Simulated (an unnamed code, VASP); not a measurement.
# CsO2: VASP beside the unnamed code

One calculation is typed for both programs; each brings its own data sets and cutoff. How far apart do they land? The cell comes out of the VASP series on this material, whose earlier steps may have relaxed, scaled or displaced it; both programs get it as it stands.

Main program and level: unnamed code; plane waves, with VASP 6.6.1 beside it; relaxation of cell and atoms at PBE.

## Step 1: Set-up

The structure is tetragonal, space group I4/mmm (No. 139). The conventional cell has a = 4.463 Å, b = 4.463 Å, c = 7.341 Å, α = 90.00°, β = 90.00°, γ = 90.00°. Cs has 10 O at 2.99 to 3.23 Å nearest. Nearest to O lie 1 O at 1.35 Å and 5 Cs at 2.99 to 3.23 Å. Farther neighbours and most contacts between anions are not listed.

Coordinates:

```cif
data_structure
_symmetry_space_group_name_H-M 'I4/mmm'
_symmetry_Int_Tables_number 139
_cell_length_a 4.4634
_cell_length_b 4.4634
_cell_length_c 7.3408
_cell_angle_alpha 90.000
_cell_angle_beta 90.000
_cell_angle_gamma 90.000
_cell_volume 146.24
loop_
_atom_site_label
_atom_site_type_symbol
_atom_site_symmetry_multiplicity
_atom_site_Wyckoff_symbol
_atom_site_fract_x
_atom_site_fract_y
_atom_site_fract_z
_atom_site_occupancy
Cs1 Cs 2 a 0.00000 0.00000 0.00000 1
O1 O 4 e 0.50000 0.50000 0.09201 1
```

## Step 2: VASP: relaxation of cell and atoms, PBE

The relaxed volume is the usual yardstick between codes: its relative difference is about their pressure difference at one cell divided by the bulk modulus.

Lines of VASP's logs that name or quote its potential files are left out.

Input file INCAR:

```
SYSTEM = CsO2
PREC = Accurate
ENCUT = 520
EDIFF = 1E-06
NELM = 100
ISMEAR = 1
SIGMA = 0.15
LREAL = .FALSE.
ALGO = Normal
GGA = PE
NBANDS = 16
LORBIT = 11
LWAVE = .FALSE.
LCHARG = .FALSE.
KPAR = 4
IBRION = 2
NSW = 50
ISIF = 3
EDIFFG = -0.006
```

Input file POSCAR:

```
CsO2
1.0
   -2.2316789335      2.2316789335      3.6703852633
    2.2316789335     -2.2316789335      3.6703852633
    2.2316789335      2.2316789335     -3.6703852633
Cs O
1 2
Direct
    0.0000000000      0.0000000000      0.0000000000
    0.5920128873      0.5920128873      0.0000000000
    0.4079871127      0.4079871127      0.0000000000
```

Input file KPOINTS:

```
Automatic mesh
0
Gamma
12 12 12
0 0 0
```

The projector-augmented-wave data sets are Cs_sv and O (PBE family, release 64).

On the command line:

```console
$ mpirun -np 4 vasp_std
```

Numbers of over 12 decimals in the logs are rounded to 6 here.

The program printed:

```text
[banner, memory and clock lines left out]
running    4 mpi-ranks, on    1 nodes
 distrk:  each k-point on    1 cores,    4 groups
 distr:  one band on    1 cores,    1 groups

 POSCAR found type information on POSCAR CsO
 POSCAR found :  2 types and       3 ions
 LDA part: xc-table for (Slater+PW92), standard interpolation
 POSCAR, INCAR and KPOINTS ok, starting setup
 FFT: planning ... GRIDC
 FFT: planning ... GRID_SOFT
 FFT: planning ... GRID
 WAVECAR not read
 entering main loop
       N       E                     dE             d eps       ncg     rms          rms(c)
DAV:   1     0.130107660681E+03    0.13011E+03   -0.10142E+04  5216   0.114E+03
DAV:   2    -0.594313165036E+01   -0.13605E+03   -0.13285E+03  6968   0.232E+02
DAV:   3    -0.141651163033E+02   -0.82220E+01   -0.81516E+01  6776   0.649E+01
DAV:   4    -0.142176468677E+02   -0.52531E-01   -0.52408E-01  6392   0.574E+00
DAV:   5    -0.142180386058E+02   -0.39174E-03   -0.39172E-03  6712   0.472E-01    0.654E+00
DAV:   6    -0.132481522161E+02    0.96989E+00   -0.23583E+00  6688   0.131E+01    0.278E+00
DAV:   7    -0.131731236866E+02    0.75029E-01   -0.50269E-01  7448   0.531E+00    0.133E+00
DAV:   8    -0.131768897357E+02   -0.37660E-02   -0.10251E-01  6728   0.261E+00    0.349E-01
DAV:   9    -0.131776050987E+02   -0.71536E-03   -0.65819E-02  7304   0.159E+00    0.365E-01
DAV:  10    -0.131756576969E+02    0.19474E-02   -0.15035E-02  7048   0.799E-01    0.303E-02
DAV:  11    -0.131758849870E+02   -0.22729E-03   -0.55530E-04  5544   0.176E-01    0.217E-02
DAV:  12    -0.131759046783E+02   -0.19691E-04   -0.92974E-05  7312   0.552E-02    0.194E-02
DAV:  13    -0.131758983151E+02    0.63632E-05   -0.42996E-05  6888   0.433E-02    0.310E-03
DAV:  14    -0.131758984883E+02   -0.17319E-06   -0.41787E-06  6992   0.144E-02
   1 F= -.13175898E+02 E0= -.13167985E+02  d E =-.131759E+02
 curvature:   0.00 expect dE= 0.000E+00 dE for cont linesearch  0.000E+00
 trial: gam= 0.00000 g(F)=  0.180E-05 g(S)=  0.230E-05 ort = 0.000E+00 (trialstep = 0.100E+01)
 search vector abs. value=  0.409E-05
 reached required accuracy - stopping structural energy minimisation
```

Parts of OUTCAR (step 2):

```text
ion  position               nearest neighbor table
   1  0.000  0.000  0.000-
   2  0.592  0.592  0.000-   3 1.35
   3  0.408  0.408  0.000-   2 1.35

  LATTYP: Found a body centered tetragonal cell.
 ALAT       =     4.4633578670
 C/A-ratio  =     1.6446744235

 Subroutine GETGRP returns: Found 16 space group operations
 (whereof 16 operations were pure point group operations)

The static configuration has the point symmetry D_4h.

 Found    163 irreducible k-points:

   k-points           NKPTS =    163   k-points in BZ     NKDIM =    163   number of bands    NBANDS=     16

   dimension x,y,z NGX =    36 NGY =   36 NGZ =   36
   dimension x,y,z NGXF=    72 NGYF=   72 NGZF=   72

   ENCUT  =  520.0 eV  38.22 Ry    6.18 a.u.   9.00  9.00  9.00*2*pi/ulx,y,z

   NELECT =      21.0000    total number of electrons

 k-points in reciprocal lattice and weights: Automatic mesh
   0.00000000  0.00000000  0.00000000       0.001
   0.08333333 -0.00000000  0.00000000       0.005
   0.16666667 -0.00000000  0.00000000       0.005
   0.25000000  0.00000000  0.00000000       0.005
   0.33333333  0.00000000  0.00000000       0.005
   0.41666667 -0.00000000  0.00000000       0.005
   0.50000000  0.00000000  0.00000000       0.002
   0.08333333  0.08333333  0.00000000       0.005
   0.16666667  0.08333333  0.00000000       0.009
[...]
-0.41666667 -0.41666667  0.41666667       0.001
   0.50000000  0.50000000  0.50000000       0.001

 average (electrostatic) potential at core
       1 -49.8253       2 -75.8144       3 -75.8144

 E-fermi :   0.5050

 k-point     1 :       0.0000    0.0000    0.0000
  band No.  band energies     occupation
    ...
      7      -5.8559      2.00000
      8      -4.1648      2.00000
      9      -4.1648      2.00000
     10       0.1793      2.00884
     11       0.1793      2.00884
     12       4.4558      0.00000
     13       5.7702      0.00000
     14       7.4884      0.00000
     15       7.7298      0.00000
     16       7.8225      0.00000

 k-point     2 :       0.0833   -0.0000    0.0000
  band No.  band energies     occupation
    ...
      7      -5.7615      2.00000
      8      -4.1999      2.00000
      9      -4.1928      2.00000
     10       0.1925      2.01210
     11       0.1988      2.01396
     12       4.5724      0.00000
     13       5.8321      0.00000
     14       7.1169      0.00000
     15       7.6803      0.00000
     16       7.8386      0.00000

 k-point     3 :       0.1667   -0.0000    0.0000
  band No.  band energies     occupation
    ...
      7      -5.5566      2.00000
      8      -4.2929      2.00000
      9      -4.2697      2.00000
     10       0.2311      2.02688
     11       0.2527      2.03863
     12       4.8585      0.00000
     13       6.0197      0.00000
     14       6.7086      0.00000
     15       7.4692      0.00000
     16       7.8706      0.00000

  Total       -0.0079977     -0.0079977      0.0038678      0.0000000     -0.0000000      0.0000000
  in kB       -0.1752433     -0.1752433      0.0847494      0.0000000     -0.0000000      0.0000000
  external PRESSURE =      -0.0885791 kB  Pullay stress =       0.0000000 kB

  energy-cutoff  :      520.00
  volume of cell :       73.12
      direct lattice vectors                 reciprocal lattice vectors
    -2.231678934  2.231678934  3.670385263     0.000000000  0.224046565  0.136225482
     2.231678934 -2.231678934  3.670385263     0.224046565  0.000000000  0.136225482
     2.231678934  2.231678934 -3.670385263     0.224046565  0.224046565  0.000000000

 POSITION                                       TOTAL-FORCE (eV/Angst)
 -----------------------------------------------------------------------------------
      0.00000      0.00000      0.00000         0.000000      0.000000      0.000000
      0.00000      0.00000      4.34583        -0.000000     -0.000000      0.004314
      0.00000      0.00000      2.99494        -0.000000     -0.000000     -0.004314
 -----------------------------------------------------------------------------------
    total drift:                               -0.000000      0.000000     -0.000000

  FREE ENERGIE OF THE ION-ELECTRON SYSTEM (eV)
  ---------------------------------------------------
  free  energy   TOTEN  =       -13.1758984883 eV

  energy  without entropy=      -13.1521574453  energy(sigma->0) =      -13.16798481

 reached required accuracy - stopping structural energy minimisation

 total charge
# of ion       s       p       d       tot
------------------------------------------
    1        1.831   4.718   0.032   6.581
    2        1.589   3.294   0.000   4.883
    3        1.589   3.294   0.000   4.883
--------------------------------------------------
tot          5.009  11.307   0.032  16.348

[... 3 further parts left out ...]
```

CONTCAR:

```
CsO2
   1.00000000000000
    -2.2316789335000000    2.2316789335000000    3.6703852633000000
     2.2316789335000000   -2.2316789335000000    3.6703852633000000
     2.2316789335000000    2.2316789335000000   -3.6703852633000000
  Cs              O
     1     2
Direct
     0.0000000000000000    0.0000000000000000    0.0000000000000000
     0.5920128873000010    0.5920128873000010    0.0000000000000000
     0.4079871126999990    0.4079871126999990    0.0000000000000000
```

This run has no spin polarisation. Its electron count is odd, so without a moment it is a metal by construction. The run has no spin, yet a partly filled p shell of the light anion may carry a moment. The run keeps the 16 symmetry operations of its start, so it cannot find a distortion of lower symmetry.

## Step 3: unnamed code: relaxation of cell and atoms, PBE

The unnamed code runs on its default PAW (the set named soft_2) files.

The same cell, functional, mesh and smearing now go to the unnamed code, which takes its cutoff from its data sets.

Input file input.yaml:

```yaml
crystal:
  lattice:
    - [-2.2316789335, 2.2316789335, 3.6703852633]
    - [2.2316789335, -2.2316789335, 3.6703852633]
    - [2.2316789335, 2.2316789335, -3.6703852633]
  atoms:
    - { symbol: Cs, position: [0.0, 0.0, 0.0] }
    - { symbol: O, position: [0.5920128873, 0.5920128873, 0.0] }
    - { symbol: O, position: [0.4079871127, 0.4079871127, 0.0] }
hamiltonian:
  xc: pbe
  pseudopotentials: { kind: paw }
kpoints:
  mp_grid: { grid: [12, 12, 12] }
scf:
  occupations: { method: methfessel_paxton, width: 0.15 }
relax:
  f_tol: 0.01
  max_steps: 60
  cell: { stress_tol: 0.05 }
output:
  forces: true
  stress: true
```

On the command line:

```console
$ dft run input.yaml --threads 4 --pin off --max-ram 9216MiB --backend cpu --events-out ev --progress --plain --runs-dir out
```

The program printed:

```text
Engine: dft, x86_64-unknown-linux-gnu
Pseudopotentials: kind: paw
Pseudopotential: Cs, paw, valence charge 9, recommended cutoff 420 eV (normal), Cs.paw
Pseudopotential: O, paw, valence charge 6, recommended cutoff 420 eV (normal), O.paw
Functional definition: PBE
  parameter kappa = 0.804
  parameter beta = 0.066725
  exchange = pbe_x(kappa = kappa, mu = beta*pi^2/3)
  correlation = pbe_c(beta = beta)
Crystal: 3 atoms, lattice volume = 73.120 Å³
Basis set: ecut = 420 eV, 1429 PW (Γ), exchange–correlation on 72×72×72 points (8 copies of the dense FFT grid, shifted against one another)
Bands: 15, of which v1, the nominal top of the filled ones, is band 11 counted from 1 (10 counted from 0)
Symmetry: 16 space group operations
Space group: I4/mmm (ITA 139), of the structure as read, at distance tolerance 4.2e-5 Å
k-points: 163 of 1728
Non-local potential: Cs, projectors of the file, l = 0: 3, l = 1: 2, l = 2: 2, l = 3: 2
Non-local potential: O, projectors of the file, l = 0: 2, l = 1: 2, l = 2: 1
PAW form: soft (Blöchl's): semilocal exchange-correlation on the pseudo side does not see the compensation charge
PAW one-centre angular grid: Cs, 194 points (default); XC on 64 Gauss nodes
PAW one-centre angular grid: O, 110 points (default); XC on 64 Gauss nodes
Initial density: superposition of atomic densities (neutral atoms: chi_scale 0, normalization atom), corrected by the library's trained network
Initial wavefunctions: pseudopotential atomic-orbital guess
Functional: x = pbe(κ = 0.804, μ = 0.219515), c = pbe(β = 0.066725)
SCF iter   1: F=—  HF=-6803.092811 eV  |F-HF|=—  |Δ(HF+E_count)|=         —  Δρ=2.50e-3  dr2=7.56e-3  ethr=1.77e-3  ⟨swp⟩=5.4  Hψ=13696  notcnv=0
preconditioner: auto → LDOS  [metal: Δε(μ)=0.003 eV  Ē_g=11.665 eV  σ=0.150 eV  W_gap=0.01  n_scr=14 (ndim 8)  ℏωp=17.9 eV  f_vac=0.106  D(μ)=10.23/eV (n_scr^D=152)  β→1.0]
SCF iter   2: F=—  HF=-6803.092116 eV  |F-HF|=—  |Δ(HF+E_count)|=   6.96e-4  S|Δr|=    0.00e0  Δρ=1.61e-3  dr2=2.09e-3  ethr=3.60e-5  ⟨swp⟩=2.7  Hψ=5646  notcnv=0
SCF iter   3: F=—  HF=-6803.091994 eV  |F-HF|=—  |Δ(HF+E_count)|=   1.22e-4  S|Δr|=    0.00e0  Δρ=8.71e-4  dr2=6.66e-4  ethr=9.97e-6  ⟨swp⟩=2.0  Hψ=3702  notcnv=0
SCF iter   4: F=—  HF=-6803.091861 eV  |F-HF|=—  |Δ(HF+E_count)|=   1.33e-4  S|Δr|=    0.00e0  Δρ=1.83e-4  dr2=1.70e-5  ethr=3.17e-6  ⟨swp⟩=2.0  Hψ=3406  notcnv=0
SCF iter   5: F=—  HF=-6803.091876 eV  |F-HF|=—  |Δ(HF+E_count)|=   1.43e-5  S|Δr|=    0.00e0  Δρ=3.62e-5  dr2=8.13e-7  ethr=8.11e-8  ⟨swp⟩=2.0  Hψ=3891  notcnv=0
SCF iter   6: F=-6803.091876 eV  HF=-6803.091876 eV  |F-HF|=6.48e-9  |Δ(HF+E_count)|=   3.40e-7  S|Δr|=    0.00e0  Δρ=7.36e-6  dr2=3.37e-8  ethr=4.76e-10  ⟨swp⟩=4.2  Hψ=8503  notcnv=0
SCF 1 converged in 6 iterations: F = -6803.091876 eV  dr2 = 3.37e-8
  greatest PAW one-centre occupation: 0.925 electrons in one spin orbital (limit 2), on the Cs atom at site 0 (counted from 0), in its partial waves of l = 0
relax step   1: F+E_penalty+E_count = -6803.09187604 eV  Δ(F+E_penalty+E_count) = +0.000e0 eV  max|allowed force component| = 3.744e-1 eV/Å  Δτ_max = 0.0000 Å  P = -0.337 GPa  Ω = 73.120 Å³  (6 SCF iters, dr2 threshold 1.00e-7 eV, accepted)
[...]
relax step   2: F+E_penalty+E_count = -6803.09321951 eV  Δ(F+E_penalty+E_count) = -1.343e-3 eV  max|allowed force component| = 1.692e-1 eV/Å  Δτ_max = 0.0043 Å  P = -0.181 GPa  Ω = 73.212 Å³  energy of the carried Pulay correction = -1.988e-4 eV  (5 SCF iters, dr2 threshold 3.00e-7 eV, accepted)
[...]
relax step   3: F+E_penalty+E_count = -6803.09386357 eV  Δ(F+E_penalty+E_count) = -6.441e-4 eV  max|allowed force component| = 1.194e-3 eV/Å  Δτ_max = 0.0022 Å  P = +0.007 GPa  Ω = 73.089 Å³  energy of the carried Pulay correction = +6.695e-5 eV  (4 SCF iters, dr2 threshold 3.00e-7 eV, accepted)
[...]
relax step   4: F+E_penalty+E_count = -6803.09366668 eV  Δ(F+E_penalty+E_count) = +1.969e-4 eV  max|allowed force component| = 1.688e-3 eV/Å  Δτ_max = 0.0000 Å  P = +0.003 GPa  Ω = 73.089 Å³  stress off target by 1.07e-1 GPa  SCF on the basis re-selected at this cell (its energy is not comparable with the rows above)  (5 SCF iters)
[...]
relax step   5: F+E_penalty+E_count = -6803.09358459 eV  Δ(F+E_penalty+E_count) = +8.208e-5 eV  max|allowed force component| = 1.854e-3 eV/Å  Δτ_max = 0.0013 Å  P = -0.002 GPa  Ω = 73.105 Å³  energy of the carried Pulay correction = -1.818e-4 eV  (5 SCF iters, dr2 threshold 2.86e-8 eV, accepted)
[...]
relax step   6: F+E_penalty+E_count = -6803.09372417 eV  Δ(F+E_penalty+E_count) = -1.396e-4 eV  max|allowed force component| = 1.811e-3 eV/Å  Δτ_max = 0.0000 Å  P = +0.001 GPa  Ω = 73.105 Å³  stress off target by 3.54e-2 GPa  SCF on the basis re-selected at this cell (its energy is not comparable with the rows above)  (5 SCF iters)
basis re-selected at this cell: Δ(F+E_penalty+E_count) = -1.396e-4 eV, ΔP = +0.003 GPa vs the last step (what re-selecting the basis moved, of the pressure what is left beyond the Pulay correction that the steps carried, after the strain that the cell walked since its last selection, with what the two solves' SCF thresholds leave and, on support functions, any second-order correction that the steps lacked; it is no m [...]
SCF converged after 5 iterations
Stability not checked: this state was not tested for a lower state beside it, because cold or Methfessel-Paxton smearing, or corrected tetrahedra, fill the levels in a way that the test cannot read (fill_not_monotonic; see scf.lower_state_search)
Free energy (F): -6803.093724 eV
Harris-Foulkes:  -6803.093724 eV  (|F-HF|=2.73e-12)
Internal energy: -6803.070377 eV  (E = F + TS)
E sigma→0 (E₀):  -6803.087887 eV
Entropy (-TS):   -0.023348 eV (-7.783 meV/atom)
Fermi energy:    3.976630 eV
--- Per-component energies (eV) ---
  E_band       = -110.118427
  E_kinetic    = 487.751512
  E_local      = -1217.093028  (includes V_loc(G=0)·N_el)
  E_nonlocal   = 127.027918
  E_hartree    = 447.291748
  E_xc         = -320.317507
  E_vxc        = -312.486851  (∫ρ·V_xc dr)
  E_paw        = -5380.987504  (= ΣΔE_a)
  E_vpaw       = -89.906070  (= ΣTr[D̂ρ^β])
  E_aug_tail   = 0.004595  (compensation charges beyond the density's cutoff)
  E_ewald      = -946.748110
  E_smearing   = -0.023348  (= −TS)
  E_closure    = -0.000000  (closes the sum)
  Σ components = -6803.093724   (vs F -6803.093724, Δ=0.00e0)
--- Forces (eV/Å), atoms counted from 1 ---
  atom   1  Cs     0.00000000    -0.00000000     0.00000000
  atom   2  O      0.00000000     0.00000000    -0.00181076
  atom   3  O      0.00000000    -0.00000000     0.00181076
  max |Σ_I F_I| component: 3.25e-19 eV/Å
--- Stress (GPa, compression-positive) ---
        0.019430       0.000000       0.000000
        0.000000       0.019430       0.000000
        0.000000      -0.000000      -0.035424
  P = ⅓ Tr σ = 0.0011 GPa (0.011 kbar)
--- Relaxed structure (4 steps of the walk, 4 accepted, 2 SCFs on fresh bases) ---
  F+E_penalty+E_count = -6803.09372417 eV   max|allowed force component| = 1.811e-3 eV/Å   (the final SCF, on the basis selected at the relaxed cell)
  cell:  # Å, volume = 73.1048 Å³
    - [-2.231012, 2.231012, 3.671826]
    - [2.231012, -2.231012, 3.671826]
    - [2.231012, 2.231012, -3.671826]
  atoms:
    - { symbol: Cs, position: [0, 0, 0] }
    - { symbol: O, position: [0.591312, 0.591312, 0] }
    - { symbol: O, position: [0.408688, 0.408688, 0] }
```

Wall time 4.4 s (4 threads of AMD EPYC 9R45 (Zen 5), shared host); peak memory 0.58 GiB.

## Step 4: Side by side

Known differences besides the PAW data sets themselves: both relaxations stop at a tolerance, which leaves soft axes loose, and VASP keeps its plane-wave basis; the cutoff is 420 eV in the unnamed code and 520 eV in VASP; VASP leaves aspherical gradient terms in its spheres out (LASPH is not set), the unnamed code keeps them; the unnamed code adds a Pulay correction to the stress that steers its cell, VASP none. Total energies have different zeros and are not compared.

The two programs side by side:

```tsv
quantity	unnamed code	VASP	difference
volume (Å³)	73.10	73.12	-0.02 %
edge a after relaxation, in the typed setting (Å)	4.841	4.841	+0.01 %
```

The walks stopped with 0.00 GPa left in the unnamed code and -0.01 GPa in VASP; each walk ends within a tolerance, so the volume difference is uncertain by about these residues over the bulk modulus, most in soft cells.

## Step 5: Outcome

| Property | Result |
| --- | --- |
| difference in volume (relaxation of cell and atoms, PBE) | -0.021 % |

In words: The difference in volume is -0.021 % (relaxation of cell and atoms, PBE), within the 1.2 % picked in this series as the mark of a large difference, as far as the stopping tolerances let one tell. Differences of this kind measure data sets and numerical settings, not the functional's error against experiment.

[Lines on the potential files, build, host, timing and source positions are cut from VASP's logs without a mark.]

[Logs are printed without paths, hosts, clocks, repeated set-up lines and the standing remarks that a program may print on its own settings, such as how far it seeks lower states.]

[Hosts, paths, dates, database ids (printed as entryN), source tags and the programs' standing remarks are cut or masked in the printed files.]
